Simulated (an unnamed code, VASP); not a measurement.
# Cross-check of Ta2O5 between VASP and the unnamed code, part 2 of 2

One calculation is typed for both programs; each brings its own data sets. How far apart do they land? The cell is taken from a series of runs on this material, whose earlier steps may have relaxed, scaled, displaced or heated it; both programs get it as it stands.

VASP 6.6.1 and the unnamed code.

So far: The structure; VASP: relaxation of cell and atoms, PBEsol.

## (3) the unnamed code: relaxation of cell and atoms, PBEsol

Level of this step: the unnamed code beside VASP: Kohn-Sham DFT, plane waves, PBEsol (unnamed code).

The unnamed code runs on its PAW soft_1 files.

The same cell, functional, mesh and smearing now go to the unnamed code.

input.yaml reads:

```yaml
crystal:
  lattice:
    - [3.8285977581, 0.0049645907, -0.2749239383]
    - [-0.0034396758, 3.8651568242, 0.0223612381]
    - [-1.4494843227, -0.0634369509, 6.6158634937]
  atoms:
    - { symbol: Ta, position: [0.8518878955, 0.0169240413, 1.0538192534] }
    - { symbol: Ta, position: [0.559525857, 0.9830984408, 0.4690498782] }
    - { symbol: O, position: [0.8552001712, 0.5050814003, 1.0605263501] }
    - { symbol: O, position: [0.5562392175, 0.4949116267, 0.4623351601] }
    - { symbol: O, position: [0.3908275644, 0.0009042732, 0.131693137] }
    - { symbol: O, position: [1.0205887101, 0.99908441, 0.3911460111] }
    - { symbol: O, position: [0.7057305843, -4.1924e-06, 0.7614302101] }
kpoints:
  mp_grid: { grid: [6, 6, 6] }
hamiltonian:
  xc: pbesol
  pseudopotentials: { kind: paw, paw: { folder: soft_1 }, xc_functional: pbe }
scf:
  occupations: { method: gaussian, width: 0.02 }
output:
  forces: true
  stress: true
  eigenvalues: true
basis:
  ecutwfc: 600.0
relax:
  adjacent_minimum: "off"
  f_tol: 0.005
  max_steps: 80
  cell: { stress_tol: 0.05 }
```

Run with:

```bash
$ dft run input.yaml --threads 4 --pin off --max-ram 16384MiB --backend cpu --events-out ev --progress --plain --runs-dir out
```

Numbers of over 12 decimals in the logs are rounded to 6 here.

The log of the run:

```text
Engine: dft, aarch64-unknown-linux-gnu
Pseudopotentials: kind: paw
Pseudopotential: Ta, paw, valence charge 13, recommended cutoff 420 eV (normal), soft_1/Ta.paw
Pseudopotential: O, paw, valence charge 6, recommended cutoff 420 eV (normal), soft_1/O.paw
Functional definition: PBEsol
  exchange = pbesol_x
  correlation = pbesol_c
Crystal: 7 atoms, lattice volume = 96.367 Å³
Basis set: ecut = 600 eV, 3217 PW (Γ), exchange–correlation on 64×64×120 points (8 copies of the dense FFT grid, shifted against one another)
Bands: 35, of which v1, the nominal top of the filled ones, is band 28 counted from 1 (27 counted from 0)
Symmetry: 1 space group operations
Space group: P1 (ITA 1), of the structure as read, at distance tolerance 4.6e-5 Å
k-points: 112 of 216 (time reversal used)
Non-local potential: Ta, projectors of the file, l = 0: 3, l = 1: 2, l = 2: 2, l = 3: 1
Non-local potential: O, projectors of the file, l = 0: 2, l = 1: 2, l = 2: 1
PAW form: soft (Blöchl's): semilocal exchange-correlation on the pseudo side does not see the compensation charge
PAW frozen core: Ta, regenerated for the run's functional, and the local potential with it (the file was generated under x = pbe(κ = 0.804, μ = 0.219515), c = pbe(β = 0.066725))
PAW frozen core: O, regenerated for the run's functional, and the local potential with it (the file was generated under x = pbe(κ = 0.804, μ = 0.219515), c = pbe(β = 0.066725))
PAW one-centre angular grid: Ta, 590 points (default); XC on 64 Gauss nodes
PAW one-centre angular grid: O, 110 points (default); XC on 64 Gauss nodes
Initial density: superposition of atomic densities (chi_scale 0.1, normalization cell, long waves kept (reshape's long-wave potential 0.02 eV rms))
Initial wavefunctions: pseudopotential atomic-orbital guess
Functional: x = pbesol(κ = 0.804, μ = 0.123457), c = pbesol(β = 0.046)
SCF iter   1: F=—  HF=-22427.183380 eV  |F-HF|=—  |Δ(HF+E_count)|=         —  Δρ=6.40e-2  dr2=3.53e0  ethr=3.10e-3  ⟨swp⟩=5.7  Hψ=15530  notcnv=0
preconditioner: auto → Resta (q_TF=auto, 2.492 Å⁻¹)  ε∞=5.1  [insulator: Δε(μ)=2.665 eV  Ē_g=11.780 eV  σ=0.020 eV  W_gap=1.00  n_scr=26 (ndim 8)  ℏωp=23.9 eV  f_vac=0.085  D(μ)=0.00/eV (n_scr^D=0)  ε∞_Penn≈5.1]
SCF iter   2: F=—  HF=-22426.621780 eV  |F-HF|=—  |Δ(HF+E_count)|=   5.62e-1  Δρ=3.41e-2  dr2=7.65e-1  ethr=3.10e-3  ⟨swp⟩=2.0  Hψ=7164  notcnv=0  defer=146
SCF iter   3: F=—  HF=-22426.516743 eV  |F-HF|=—  |Δ(HF+E_count)|=   1.05e-1  Δρ=1.52e-2  dr2=2.65e-1  ethr=1.37e-3  ⟨swp⟩=2.2  Hψ=5986  notcnv=0  defer=146
SCF iter   4: F=—  HF=-22426.480378 eV  |F-HF|=—  |Δ(HF+E_count)|=   3.64e-2  Δρ=4.10e-3  dr2=2.03e-2  ethr=4.74e-4  ⟨swp⟩=2.0  Hψ=6528  notcnv=0  defer=151
SCF iter   5: F=—  HF=-22426.488536 eV  |F-HF|=—  |Δ(HF+E_count)|=   8.16e-3  Δρ=3.35e-3  dr2=1.04e-2  ethr=3.62e-5  ⟨swp⟩=2.0  Hψ=7177  notcnv=0  defer=159
SCF iter   6: F=—  HF=-22426.490973 eV  |F-HF|=—  |Δ(HF+E_count)|=   2.44e-3  Δρ=6.89e-4  dr2=7.21e-4  ethr=1.86e-5  ⟨swp⟩=2.0  Hψ=6497  notcnv=0  defer=159
SCF iter   7: F=—  HF=-22426.492894 eV  |F-HF|=—  |Δ(HF+E_count)|=   1.92e-3  Δρ=2.51e-4  dr2=6.00e-5  ethr=1.29e-6  ⟨swp⟩=2.0  Hψ=6233  notcnv=0  defer=159
SCF iter   8: F=—  HF=-22426.493059 eV  |F-HF|=—  |Δ(HF+E_count)|=   1.65e-4  Δρ=2.49e-4  dr2=5.09e-5  ethr=1.07e-7  ⟨swp⟩=2.3  Hψ=5958  notcnv=0  defer=159
SCF iter   9: F=—  HF=-22426.493075 eV  |F-HF|=—  |Δ(HF+E_count)|=   1.57e-5  Δρ=3.35e-5  dr2=1.25e-6  ethr=9.10e-8  ⟨swp⟩=2.0  Hψ=5798  notcnv=0  defer=159
SCF iter  10: F=-22426.493083 eV  HF=-22426.493083 eV  |F-HF|=2.43e-7  |Δ(HF+E_count)|=   8.60e-6  Δρ=7.25e-6  dr2=6.81e-8  ethr=1.79e-10  ⟨swp⟩=10.4  Hψ=19355  notcnv=0
SCF 1 converged in 10 iterations: F = -22426.493083 eV  dr2 = 6.81e-8
  greatest PAW one-centre occupation: 0.999 electrons in one spin orbital (limit 2), on the Ta atom at site 0 (counted from 0), in its partial waves of l = 0
relax step   1: F+E_penalty+E_count = -22426.49308347 eV  Δ(F+E_penalty+E_count) = +0.000e0 eV  max|allowed force component| = 1.587e-3 eV/Å  Δτ_max = 0.0000 Å  P = +0.001 GPa  Ω = 96.367 Å³  (10 SCF iters, dr2 threshold 1.00e-7 eV, accepted)
Initial density: handed on by an earlier stage of this run
Initial wavefunctions: pseudopotential atomic-orbital guess (no wavefunctions were taken with the density)
iter 1 solved again at ethr=1.66e-8 eV; its pass at ethr=3.10e-3 eV (dr2=9.27e-6 eV) is discarded
SCF iter   1: F=—  HF=-22426.493089 eV  |F-HF|=—  |Δ(HF+E_count)|=         —  Δρ=7.90e-6  dr2=7.04e-8  ethr=1.66e-8  ⟨swp⟩=4.2  Hψ=28983  notcnv=0
preconditioner: auto → Resta (q_TF=auto, 2.492 Å⁻¹)  ε∞=5.4  [insulator: Δε(μ)=2.224 eV  Ē_g=11.455 eV  σ=0.020 eV  W_gap=1.00  n_scr=26 (ndim 8)  ℏωp=23.9 eV  f_vac=0.154  D(μ)=0.00/eV (n_scr^D=0)  ε∞_Penn≈5.4]
SCF iter   2: F=—  HF=-22426.493083 eV  |F-HF|=—  |Δ(HF+E_count)|=   5.37e-6  Δρ=5.06e-6  dr2=3.56e-8  ethr=1.26e-10  ⟨swp⟩=2.4  Hψ=7150  notcnv=0
SCF iter   3: F=—  HF=-22426.493084 eV  |F-HF|=—  |Δ(HF+E_count)|=   1.37e-7  Δρ=3.55e-6  dr2=1.02e-8  ethr=6.35e-11  ⟨swp⟩=2.2  Hψ=5970  notcnv=0
SCF iter   4: F=—  HF=-22426.493084 eV  |F-HF|=—  |Δ(HF+E_count)|=   1.01e-8  Δρ=1.74e-6  dr2=1.03e-9  ethr=1.82e-11  ⟨swp⟩=2.0  Hψ=5930  notcnv=0
SCF iter   5: F=—  HF=-22426.493084 eV  |F-HF|=—  |Δ(HF+E_count)|=   1.00e-9  Δρ=9.26e-7  dr2=3.42e-10  ethr=1.84e-12  ⟨swp⟩=2.1  Hψ=5326  notcnv=0
SCF iter   6: F=—  HF=-22426.493084 eV  |F-HF|=—  |Δ(HF+E_count)|=  5.86e-10  Δρ=3.28e-7  dr2=8.70e-11  ethr=1.00e-12  ⟨swp⟩=2.0  Hψ=5468  notcnv=0
SCF iter   7: F=-22426.493084 eV  HF=-22426.493084 eV  |F-HF|=7.28e-12  |Δ(HF+E_count)|=  3.64e-12  Δρ=1.51e-7  dr2=1.26e-11  ethr=1.00e-12  ⟨swp⟩=4.6  Hψ=12901  notcnv=0
SCF 2 converged in 7 iterations: F = -22426.493084 eV  dr2 = 1.26e-11
relax step   2: F+E_penalty+E_count = -22426.49308351 eV  Δ(F+E_penalty+E_count) = -3.980e-8 eV  max|allowed force component| = 1.565e-3 eV/Å  Δτ_max = 0.0000 Å  P = +0.001 GPa  Ω = 96.367 Å³  stress off target by 8.81e-3 GPa  SCF on the basis re-selected at this cell (its energy is not comparable with the rows above)  (7 SCF iters)
basis re-selected at this cell: Δ(F+E_penalty+E_count) = -3.980e-8 eV, ΔP = +0.000 GPa vs the last step (what re-selecting the basis moved, of the pressure what is left beyond the Pulay correction that the steps carried, after the strain that the cell walked since its last selection, with what the two solves' SCF thresholds leave and, on support functions, any second-order correction that the steps lacked; it is no m [...]
SCF converged after 7 iterations
Free energy (F): -22426.493084 eV
Harris-Foulkes:  -22426.493084 eV  (|F-HF|=7.28e-12)
Internal energy: -22426.493084 eV  (E = F + TS)
E sigma→0 (E₀):  -22426.493084 eV
Fermi energy:    8.047629 eV
--- Per-component energies (eV) ---
  E_band       = -553.433592
  E_kinetic    = 1612.951906
  E_local      = -4408.354174  (includes V_loc(G=0)·N_el)
  E_nonlocal   = 250.967949
  E_hartree    = 1666.065169
  E_xc         = -985.518157
  E_vxc        = -913.030096  (∫ρ·V_xc dr)
  E_paw        = -17149.123204  (= ΣΔE_a)
  E_vpaw       = -428.100377  (= ΣTr[D̂ρ^β])
  E_aug_tail   = 0.001035  (compensation charges beyond the density's cutoff)
  E_ewald      = -3414.087473
  E_core_change = 0.603865  (= ΣΔE_core)
  E_smearing   = -0.000000  (= −TS)
  E_closure    = 0.000000  (closes the sum)
  Σ components = -22426.493084   (vs F -22426.493084, Δ=0.00e0)
--- Forces (eV/Å), atoms counted from 1 ---
  atom   1  Ta     0.00038180    -0.00035996     0.00072580
  atom   2  Ta     0.00021621     0.00006347    -0.00156507
  atom   3  O      0.00006844     0.00027518    -0.00049576
  atom   4  O     -0.00016444     0.00010358     0.00030616
  atom   5  O     -0.00032973    -0.00015596     0.00079677
  atom   6  O      0.00009099     0.00013375     0.00060522
  atom   7  O     -0.00026353    -0.00006026    -0.00037325
  max |Σ_I F_I| component: 2.63e-7 eV/Å
--- Stress (GPa, compression-positive) ---
        0.008749       0.000698      -0.000437
        0.000698      -0.001254       0.000103
       -0.000437       0.000103      -0.003221
  P = ⅓ Tr σ = 0.0014 GPa (0.014 kbar)
--- Band table (eV; the first three rows and the last of 112) ---
  k-point 0: bands = [... 24 lower, 6.0150, 6.1224, 6.2873, 6.3405, 9.2351, 9.6082, 9.8304, 11.2862, ... 3 higher]
  k-point 1: bands = [... 24 lower, 6.0157, 6.0704, 6.2626, 6.3017, 9.2141, 9.6322, 9.8073, 11.2514, ... 3 higher]
  k-point 2: bands = [... 24 lower, 5.9467, 6.0190, 6.1936, 6.2204, 9.1767, 9.6763, 9.7664, 11.1769, ... 3 higher]
  k-point 111: bands = [... 24 lower, 4.9803, 6.3132, 6.8194, 6.9355, 10.2058, 12.0008, 12.5711, 13.1737, ... 3 higher]
--- Relaxed structure (1 steps of the walk, 1 accepted, 1 SCFs on fresh bases) ---
  F+E_penalty+E_count = -22426.49308351 eV   max|allowed force component| = 1.565e-3 eV/Å   (the final SCF, on the basis selected at the relaxed cell)
  cell:  # Å, volume = 96.3675 Å³
    - [3.8285977581, 0.0049645907, -0.2749239383]
    - [-0.0034396758, 3.8651568242, 0.0223612381]
    - [-1.4494843227, -0.0634369509, 6.6158634937]
  atoms:
    - { symbol: Ta, position: [0.851888, 0.016924, 1.0538192534] }
    - { symbol: Ta, position: [0.559526, 0.9830984408, 0.4690498782] }
    - { symbol: O, position: [0.8552001712, 0.5050814003, 1.060526] }
    - { symbol: O, position: [0.556239, 0.494912, 0.462335] }
    - { symbol: O, position: [0.3908275644, 0.000904273, 0.131693137] }
    - { symbol: O, position: [1.0205887101, 0.999084, 0.3911460111] }
    - { symbol: O, position: [0.705731, -4.192399999998486e-6, 0.761430] }
```

Wall time 42 s (4 threads of Arm Neoverse V1, shared host); peak memory 0.78 GiB.

Reading the cycles: dr2 is the Hartree energy of the density residual (eV), the measure of convergence; HF is the Harris–Foulkes estimate of the energy, which meets the free energy F at convergence.

## (4) Differences

Known differences besides the potentials themselves: the data sets hold 56 valence electrons in the unnamed code (on its PAW soft_1 files) and 52 in VASP; the unnamed code makes its cores anew for this functional, VASP keeps those of its PBE data sets; the unnamed code adds a Pulay correction to the stress that steers its cell, VASP none. Total energies have different zeros and are not compared.

The two programs side by side:

| quantity | unnamed code | VASP | difference |
| --- | --- | --- | --- |
| volume (Å³) | 96.37 | 96.69 | -0.33 % |
| edge a after relaxation, in the typed setting (Å) | 3.838 | 3.844 | -0.15 % |
| edge b after relaxation, in the typed setting (Å) | 3.865 | 3.866 | -0.03 % |
| edge c after relaxation, in the typed setting (Å) | 6.773 | 6.783 | -0.14 % |

## (5) Results

```json
{
 "difference in volume (relaxation of cell and atoms, PBEsol)": "-0.33 %"
}
```

**Reading.** The difference in volume is -0.33 % (relaxation of cell and atoms, PBEsol), within the 1.2 % picked in this series as the mark of a large difference, as far as the stopping tolerances let one tell. The data sets hold unlike numbers of valence electrons (56 in the unnamed code and 52 in VASP), so part of the differences may come from the potentials. Such differences can come from data sets, numerical settings and the points named under the comparisons, not from the functional's error against experiment.

[Lines on the potential files, build, host, timing and source positions are cut from VASP's logs without a mark.]

[Logs are printed without paths, hosts, clocks, repeated set-up lines and the standing remarks that a program may print on its own settings, such as how far it seeks lower states.]

[Hosts, paths, dates, database ids (printed as entryN), source tags and the programs' standing remarks are cut or masked in the printed files.]

[VASP runs that did not converge can be left out without a line of their own.]
